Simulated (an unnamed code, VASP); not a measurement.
# Cross-check of CoRh2O4 between VASP and the unnamed code

Wanted: the spread between two codes on one cell, functional and k mesh.

Main program and level: unnamed code; plane waves, with VASP 6.6.1 beside it; single point at PBE, DFT+U.

In doubt: warnings of the run leave room for a lower electronic state, so energies may not be the lowest and differences between runs may mislead.

## Step 1: Starting point

The structure is cubic, space group Fd-3m (No. 227). The conventional cell has a = 8.504 Å, b = 8.504 Å, c = 8.504 Å, α = 90.00°, β = 90.00°, γ = 90.00°. Nearest to Co lie 4 O at 1.97 Å. Rh has 6 O at 2.05 Å nearest. O has 1 Co at 1.97 Å and 3 Rh at 2.05 Å nearest. Farther neighbours and most contacts between anions are not listed.

Structure file:

```
Co Rh O
1.0
     0.00000    4.25179    4.25179
     4.25179    0.00000    4.25179
     4.25179    4.25179    0.00000
Co Rh O
2 4 8
Direct
  0.50000 0.50000 0.50000
  0.75000 0.75000 0.75000
  0.12500 0.12500 0.62500
  0.12500 0.12500 0.12500
  0.12500 0.62500 0.12500
  0.62500 0.12500 0.12500
  0.88386 0.34841 0.88386
  0.88386 0.88386 0.88386
  0.88386 0.88386 0.34841
  0.36614 0.36614 0.90159
  0.36614 0.90159 0.36614
  0.34841 0.88386 0.88386
  0.36614 0.36614 0.36614
  0.90159 0.36614 0.36614
```

## Step 2: VASP: single point, PBE, DFT+U

A single point gives forces, pressure and levels at one fixed geometry, so differences don't come from the geometry; what else differs is listed under the comparison.

Lines of VASP's logs that name or quote its potential files are left out.

Contents of INCAR:

```
SYSTEM = CoRh2O4
PREC = Normal
ENCUT = 480
EDIFF = 1E-06
NELM = 150
ISMEAR = -1
SIGMA = 0.02
LREAL = .FALSE.
ALGO = Normal
GGA = PE
NBANDS = 85
ISPIN = 2
MAGMOM = 3 3 1 1 1 1 0 0 0 0 0 0 0 0
LDAU = .TRUE.
LDAUTYPE = 2
LDAUL = 2 2 -1
LDAUU = 3.5 2 0
LDAUJ = 0 0 0
LDAUPRINT = 1
LASPH = .TRUE.
LMAXMIX = 4
LORBIT = 11
LWAVE = .FALSE.
LCHARG = .TRUE.
KPAR = 4
AMIX = 0.2
BMIX = 1E-04
AMIX_MAG = 0.8
BMIX_MAG = 1E-04
```

Contents of POSCAR:

```
CoRh2O4
1.0
    0.0000000000      4.2517911642      4.2517911642
    4.2517911642      0.0000000000      4.2517911642
    4.2517911642      4.2517911642      0.0000000000
Co Rh O
2 4 8
Direct
    0.5000000000      0.5000000000      0.5000000000
    0.7500000000      0.7500000000      0.7500000000
    0.1250000000      0.1250000000      0.6250000000
    0.1250000000      0.1250000000      0.1250000000
    0.1250000000      0.6250000000      0.1250000000
    0.6250000000      0.1250000000      0.1250000000
    0.8838629600      0.3484111100      0.8838629600
    0.8838629600      0.8838629600      0.8838629600
    0.8838629600      0.8838629600      0.3484111100
    0.3661370400      0.3661370300      0.9015889000
    0.3661370300      0.9015889000      0.3661370400
    0.3484111100      0.8838629600      0.8838629600
    0.3661370400      0.3661370300      0.3661370400
    0.9015889000      0.3661370400      0.3661370300
```

Contents of KPOINTS:

```
Automatic mesh
0
Gamma
6 6 6
0 0 0
```

The projector-augmented-wave data sets are Co, Rh_pv and O (PBE family, release 64).

Run with:

```console
mpirun -np 4 vasp_std
```

Numbers of over 12 decimals in the logs are rounded to 6 here.

Log:

```text
[banner, memory and clock lines left out]
running    4 mpi-ranks, on    1 nodes
 distrk:  each k-point on    1 cores,    4 groups
 distr:  one band on    1 cores,    1 groups

 POSCAR found type information on POSCAR CoRhO
 POSCAR found :  3 types and      14 ions
 LDA part: xc-table for (Slater+PW92), standard interpolation
 POSCAR, INCAR and KPOINTS ok, starting setup
 FFT: planning ... GRIDC
 FFT: planning ... GRID_SOFT
 FFT: planning ... GRID
 WAVECAR not read
 entering main loop
       N       E                     dE             d eps       ncg     rms          rms(c)
DAV:   1     0.161704373465E+04    0.16170E+04   -0.64583E+04  5576   0.160E+03
DAV:   2     0.818729656419E+02   -0.15352E+04   -0.14261E+04  5696   0.493E+02
DAV:   3    -0.885813132843E+02   -0.17045E+03   -0.15871E+03  5677   0.170E+02
DAV:   4    -0.963703998920E+02   -0.77891E+01   -0.76006E+01  6155   0.388E+01
DAV:   5    -0.965531073475E+02   -0.18271E+00   -0.18212E+00  6472   0.623E+00    0.663E+01
DAV:   6    -0.101655950015E+03   -0.51028E+01   -0.49890E+01  7620   0.929E+01    0.769E+01
DAV:   7    -0.795117782968E+02    0.22144E+02   -0.32388E+01  7410   0.668E+01    0.321E+01
DAV:   8    -0.826745322907E+02   -0.31628E+01   -0.83270E+00  7132   0.112E+01    0.246E+01
DAV:   9    -0.839920186220E+02   -0.13175E+01   -0.14148E+00  8307   0.110E+01    0.109E+01
DAV:  10    -0.848291591227E+02   -0.83714E+00   -0.47868E-01  7168   0.585E+00    0.308E+00
DAV:  11    -0.849032317221E+02   -0.74073E-01   -0.76750E-02  7692   0.305E+00    0.134E+00
DAV:  12    -0.849102082026E+02   -0.69765E-02   -0.35515E-02  7403   0.141E+00    0.653E-01
DAV:  13    -0.849157472443E+02   -0.55390E-02   -0.44931E-03  7238   0.722E-01    0.399E-01
DAV:  14    -0.849193829604E+02   -0.36357E-02   -0.24777E-03  7736   0.469E-01    0.181E-01
DAV:  15    -0.849195324287E+02   -0.14947E-03   -0.69640E-04  6328   0.139E-01    0.674E-02
DAV:  16    -0.849195308156E+02    0.16131E-05   -0.40510E-05  6752   0.775E-02    0.338E-02
DAV:  17    -0.849195246058E+02    0.62098E-05   -0.20995E-05  7584   0.576E-02    0.136E-02
DAV:  18    -0.849195252480E+02   -0.64217E-06   -0.80588E-06  6968   0.235E-02
   1 F= -.84919525E+02 E0= -.84919525E+02  d E =-.697237E-14  mag=     6.0002
```

OUTCAR, selected parts (step 2):

```text
ion  position               nearest neighbor table
   1  0.500  0.500  0.500-  13 1.97  10 1.97  11 1.97  14 1.97
   2  0.750  0.750  0.750-   8 1.97   7 1.97   9 1.97  12 1.97
   3  0.125  0.125  0.625-  11 2.05  13 2.05  12 2.05   7 2.05  14 2.05   8 2.05   4 3.01   4 3.01
                             5 3.01   6 3.01   5 3.01   6 3.01
   4  0.125  0.125  0.125-  10 2.05  11 2.05  14 2.05   9 2.05  12 2.05   7 2.05   3 3.01   5 3.01
                             6 3.01   3 3.01   5 3.01   6 3.01
   5  0.125  0.625  0.125-  14 2.05   9 2.05  12 2.05  10 2.05   8 2.05  13 2.05   4 3.01   3 3.01
                             3 3.01   4 3.01   6 3.01   6 3.01
   6  0.625  0.125  0.125-  10 2.05  13 2.05   9 2.05   7 2.05  11 2.05   8 2.05   4 3.01   3 3.01
                             5 3.01   3 3.01   4 3.01   5 3.01
   7  0.884  0.348  0.884-   2 1.97   3 2.05   6 2.05   4 2.05
   8  0.884  0.884  0.884-   2 1.97   5 2.05   6 2.05   3 2.05
   9  0.884  0.884  0.348-   2 1.97   5 2.05   6 2.05   4 2.05
  10  0.366  0.366  0.902-   1 1.97   6 2.05   4 2.05   5 2.05
  11  0.366  0.902  0.366-   1 1.97   3 2.05   4 2.05   6 2.05
  12  0.348  0.884  0.884-   2 1.97   3 2.05   5 2.05   4 2.05
  13  0.366  0.366  0.366-   1 1.97   3 2.05   6 2.05   5 2.05
  14  0.902  0.366  0.366-   1 1.97   5 2.05   4 2.05   3 2.05

  LATTYP: Found a face centered cubic cell.
 ALAT       =     8.5035823284

 Subroutine GETGRP returns: Found 48 space group operations
 (whereof 24 operations were pure point group operations)

The static configuration has the point symmetry T_d .
 The point group associated with its full space group is O_h .

 Found     16 irreducible k-points:

   k-points           NKPTS =     16   k-points in BZ     NKDIM =     16   number of bands    NBANDS=     85

   dimension x,y,z NGX =    32 NGY =   32 NGZ =   32
   dimension x,y,z NGXF=    64 NGYF=   64 NGZF=   64

   ENCUT  =  480.0 eV  35.28 Ry    5.94 a.u.  10.74 10.74 10.74*2*pi/ulx,y,z

   NELECT =     126.0000    total number of electrons

 k-points in reciprocal lattice and weights: Automatic mesh
   0.00000000  0.00000000  0.00000000       0.005
   0.16666667  0.00000000  0.00000000       0.037
   0.33333333  0.00000000  0.00000000       0.037
   0.50000000  0.00000000  0.00000000       0.019
   0.16666667  0.16666667  0.00000000       0.028
   0.33333333  0.16666667  0.00000000       0.111
   0.50000000  0.16666667  0.00000000       0.111
  -0.33333333  0.16666667  0.00000000       0.111
  -0.16666667  0.16666667  0.00000000       0.056
[...]
-0.33333333  0.33333333  0.16666667       0.111
  -0.33333333  0.50000000  0.16666667       0.056

atom =   1  type =  1  l = 2

 onsite density matrix

spin component  1

  0.9846  0.0000  0.0000 -0.0000 -0.0000
  0.0000  0.9846  0.0000 -0.0000  0.0000
  0.0000  0.0000  0.9648 -0.0000  0.0000
 -0.0000 -0.0000 -0.0000  0.9846 -0.0000
 -0.0000  0.0000  0.0000 -0.0000  0.9648

spin component  2

  0.1257 -0.0000 -0.0000  0.0000  0.0000
 -0.0000  0.1257 -0.0000  0.0000 -0.0000
 -0.0000 -0.0000  0.9537  0.0000 -0.0000
  0.0000  0.0000  0.0000  0.1257 -0.0000
  0.0000 -0.0000 -0.0000 -0.0000  0.9537

 occupancies and eigenvectors

  o =  0.1257  v =  0.0000  0.0000  0.0000  0.0000  0.0000  0.0000 -0.7153 -0.0000  0.6988 -0.0000      0.0000  0.0000  0.0000  0.0000  0.0000  0.0000  0.0000  0.0000  0.0000  0.0000
  o =  0.1257  v =  0.0000  0.0000  0.0000  0.0000  0.0000  1.0000  0.0000  0.0000  0.0000  0.0000      0.0000  0.0000  0.0000  0.0000  0.0000  0.0000  0.0000  0.0000  0.0000  0.0000
  o =  0.1257  v =  0.0000  0.0000  0.0000  0.0000  0.0000  0.0000  0.6988 -0.0000  0.7153  0.0000      0.0000  0.0000  0.0000  0.0000  0.0000  0.0000  0.0000  0.0000  0.0000  0.0000
  o =  0.9537  v =  0.0000  0.0000  0.0000  0.0000  0.0000  0.0000 -0.0000  0.9927  0.0000  0.1209      0.0000  0.0000  0.0000  0.0000  0.0000  0.0000  0.0000  0.0000  0.0000  0.0000
  o =  0.9537  v =  0.0000  0.0000  0.0000  0.0000  0.0000  0.0000  0.0000  0.1209  0.0000 -0.9927      0.0000  0.0000  0.0000  0.0000  0.0000  0.0000  0.0000  0.0000  0.0000  0.0000
  o =  0.9648  v =  0.0000 -0.0000  0.9878  0.0000 -0.1559  0.0000  0.0000  0.0000  0.0000  0.0000      0.0000  0.0000  0.0000  0.0000  0.0000  0.0000  0.0000  0.0000  0.0000  0.0000
  o =  0.9648  v =  0.0000 -0.0000  0.1559 -0.0000  0.9878  0.0000  0.0000  0.0000  0.0000  0.0000      0.0000  0.0000  0.0000  0.0000  0.0000  0.0000  0.0000  0.0000  0.0000  0.0000
  o =  0.9846  v =  1.0000  0.0000  0.0000  0.0000  0.0000  0.0000  0.0000  0.0000  0.0000  0.0000      0.0000  0.0000  0.0000  0.0000  0.0000  0.0000  0.0000  0.0000  0.0000  0.0000
[...]
o =  0.9274  v = -0.8165 -0.4082  0.0025  0.4082  0.0000  0.0000  0.0000  0.0000  0.0000  0.0000      0.0000  0.0000  0.0000  0.0000  0.0000  0.0000  0.0000  0.0000  0.0000  0.0000

 average (electrostatic) potential at core
       1 -82.0307       2 -82.0307       3 -75.4796       4 -75.4796       5 -75.4796
       6 -75.4796       7 -69.1314       8 -69.1314       9 -69.1314      10 -69.1314
      11 -69.1314      12 -69.1314      13 -69.1314      14 -69.1314

 E-fermi :   7.0914

 spin component 1
 k-point     1 :       0.0000    0.0000    0.0000
  band No.  band energies     occupation
    ...
     62       5.7618      1.00000
     63       5.7618      1.00000
     64       6.1877      1.00000
     65       6.1877      1.00000
     66       6.1877      1.00000
     67       9.5837      0.00000
     68       9.5837      0.00000
     69       9.5837      0.00000
     70       9.6205      0.00000
     71       9.6808      0.00000
    ...

 k-point     2 :       0.1667    0.0000    0.0000
  band No.  band energies     occupation
    ...
     62       5.8051      1.00000
     63       5.8052      1.00000
     64       6.1669      1.00000
     65       6.1669      1.00000
     66       6.1988      1.00000
     67       9.4619      0.00000
     68       9.5111      0.00000
     69       9.5112      0.00000
     70       9.5754      0.00000
     71       9.5755      0.00000
    ...

 k-point     3 :       0.3333    0.0000    0.0000
  band No.  band energies     occupation
    ...
     62       5.8905      1.00000
     63       5.8906      1.00000
     64       6.1335      1.00000
     65       6.1335      1.00000
     66       6.1996      1.00000
     67       9.2356      0.00000
     68       9.3446      0.00000
     69       9.3447      0.00000
     70       9.3592      0.00000
     71       9.3592      0.00000
    ...

 k-point     4 :       0.5000    0.0000    0.0000
  band No.  band energies     occupation
    ...
     62       5.9086      1.00000
     63       5.9087      1.00000
     64       6.1288      1.00000
     65       6.1288      1.00000
     66       6.1919      1.00000
     67       9.1263      0.00000
     68       9.2377      0.00000
     69       9.2377      0.00000
     70       9.2764      0.00000
     71       9.2764      0.00000
    ...

 k-point     5 :       0.1667    0.1667    0.0000
  band No.  band energies     occupation
    ...
     62       5.8176      1.00000
     63       5.8176      1.00000
     64       6.1616      1.00000
     65       6.2154      1.00000
     66       6.2154      1.00000
     67       9.2231      0.00000
     68       9.3620      0.00000
     69       9.5237      0.00000
     70       9.5237      0.00000
     71       9.6244      0.00000
    ...

 k-point     6 :       0.3333    0.1667    0.0000
  band No.  band energies     occupation
    ...
     62       5.8876      1.00000
     63       5.9328      1.00000
     64       6.1798      1.00000
     65       6.2519      1.00000
     66       6.2667      1.00000
     67       8.9386      0.00000
     68       9.1371      0.00000
     69       9.3351      0.00000
     70       9.3558      0.00000
     71       9.5224      0.00000
    ...

  Total        5.1795662      5.1795662      5.1795662     -0.0000000      0.0000000     -0.0000000
  in kB       53.9831473     53.9831473     53.9831473     -0.0000000      0.0000000     -0.0000000
  external PRESSURE =      53.9831473 kB  Pullay stress =       0.0000000 kB

  energy-cutoff  :      480.00
  volume of cell :      153.73
      direct lattice vectors                 reciprocal lattice vectors
     0.000000000  4.251791164  4.251791164    -0.117597497  0.117597497  0.117597497
     4.251791164  0.000000000  4.251791164     0.117597497 -0.117597497  0.117597497
     4.251791164  4.251791164  0.000000000     0.117597497  0.117597497 -0.117597497

 POSITION                                       TOTAL-FORCE (eV/Angst)
 -----------------------------------------------------------------------------------
      4.25179      4.25179      4.25179         0.000000      0.000000      0.000000
      6.37769      6.37769      6.37769         0.000000      0.000000      0.000000
      3.18884      3.18884      1.06295         0.000000      0.000000      0.000000
      1.06295      1.06295      1.06295         0.000000      0.000000      0.000000
      3.18884      1.06295      3.18884         0.000000      0.000000      0.000000
      1.06295      3.18884      3.18884         0.000000      0.000000      0.000000
      5.23937      7.51600      5.23937        -0.086022      0.086022     -0.086022
      7.51600      7.51600      7.51600         0.086022      0.086022      0.086022
      5.23937      5.23937      7.51600        -0.086022     -0.086022      0.086022
      5.39011      5.39011      3.11348         0.086022      0.086022     -0.086022
      5.39011      3.11348      5.39011         0.086022     -0.086022      0.086022
      7.51600      5.23937      5.23937         0.086022     -0.086022     -0.086022
      3.11348      3.11348      3.11348        -0.086022     -0.086022     -0.086022
      3.11348      5.39011      5.39011        -0.086022      0.086022      0.086022
 -----------------------------------------------------------------------------------
    total drift:                                0.000049     -0.000000      0.000049

  FREE ENERGIE OF THE ION-ELECTRON SYSTEM (eV)
  ---------------------------------------------------
  free  energy   TOTEN  =       -84.9195252480 eV

  energy  without entropy=      -84.9195252480  energy(sigma->0) =      -84.91952525

 total charge
# of ion       s       p       d       tot
------------------------------------------
    1        0.340   0.406   7.143   7.889
    2        0.340   0.406   7.143   7.889
    3        0.325   6.306   7.080  13.711
    4        0.325   6.306   7.080  13.711
    5        0.325   6.306   7.080  13.711
    6        0.325   6.306   7.080  13.711
    7        1.557   3.442   0.000   4.999
    8        1.557   3.442   0.000   4.999
    9        1.557   3.442   0.000   4.999
   10        1.557   3.442   0.000   4.999
   11        1.557   3.442   0.000   4.999
   12        1.557   3.442   0.000   4.999
   13        1.557   3.442   0.000   4.999
   14        1.557   3.442   0.000   4.999
--------------------------------------------------
tot         14.436  53.573  42.605 110.614

 magnetization (x)
# of ion       s       p       d       tot
------------------------------------------
    1        0.015   0.045   2.597   2.657
    2        0.015   0.045   2.597   2.657
    3        0.003   0.004   0.044   0.051
    4        0.003   0.004   0.044   0.051
    5        0.003   0.004   0.044   0.051
    6        0.003   0.004   0.044   0.051
    7        0.005   0.034   0.000   0.039
    8        0.005   0.034   0.000   0.039
    9        0.005   0.034   0.000   0.039
   10        0.005   0.034   0.000   0.039
   11        0.005   0.034   0.000   0.039
   12        0.005   0.034   0.000   0.039
   13        0.005   0.034   0.000   0.039
   14        0.005   0.034   0.000   0.039
--------------------------------------------------
tot          0.081   0.375   5.372   5.828

[... 6 further parts left out ...]
```

The run ends at a pressure of 5.40 GPa, with forces up to 0.15 eV/Å.

(Part 1 of 2 ends here.)

[Lines on the potential files, build, host, timing and source positions are cut from VASP's logs without a mark.]

[Logs are printed without paths, hosts, clocks, repeated set-up lines and the standing remarks that a program may print on its own settings, such as how far it seeks lower states.]

[Hosts, paths, dates, database ids (printed as entryN), source tags and the programs' standing remarks are cut or masked in the printed files.]
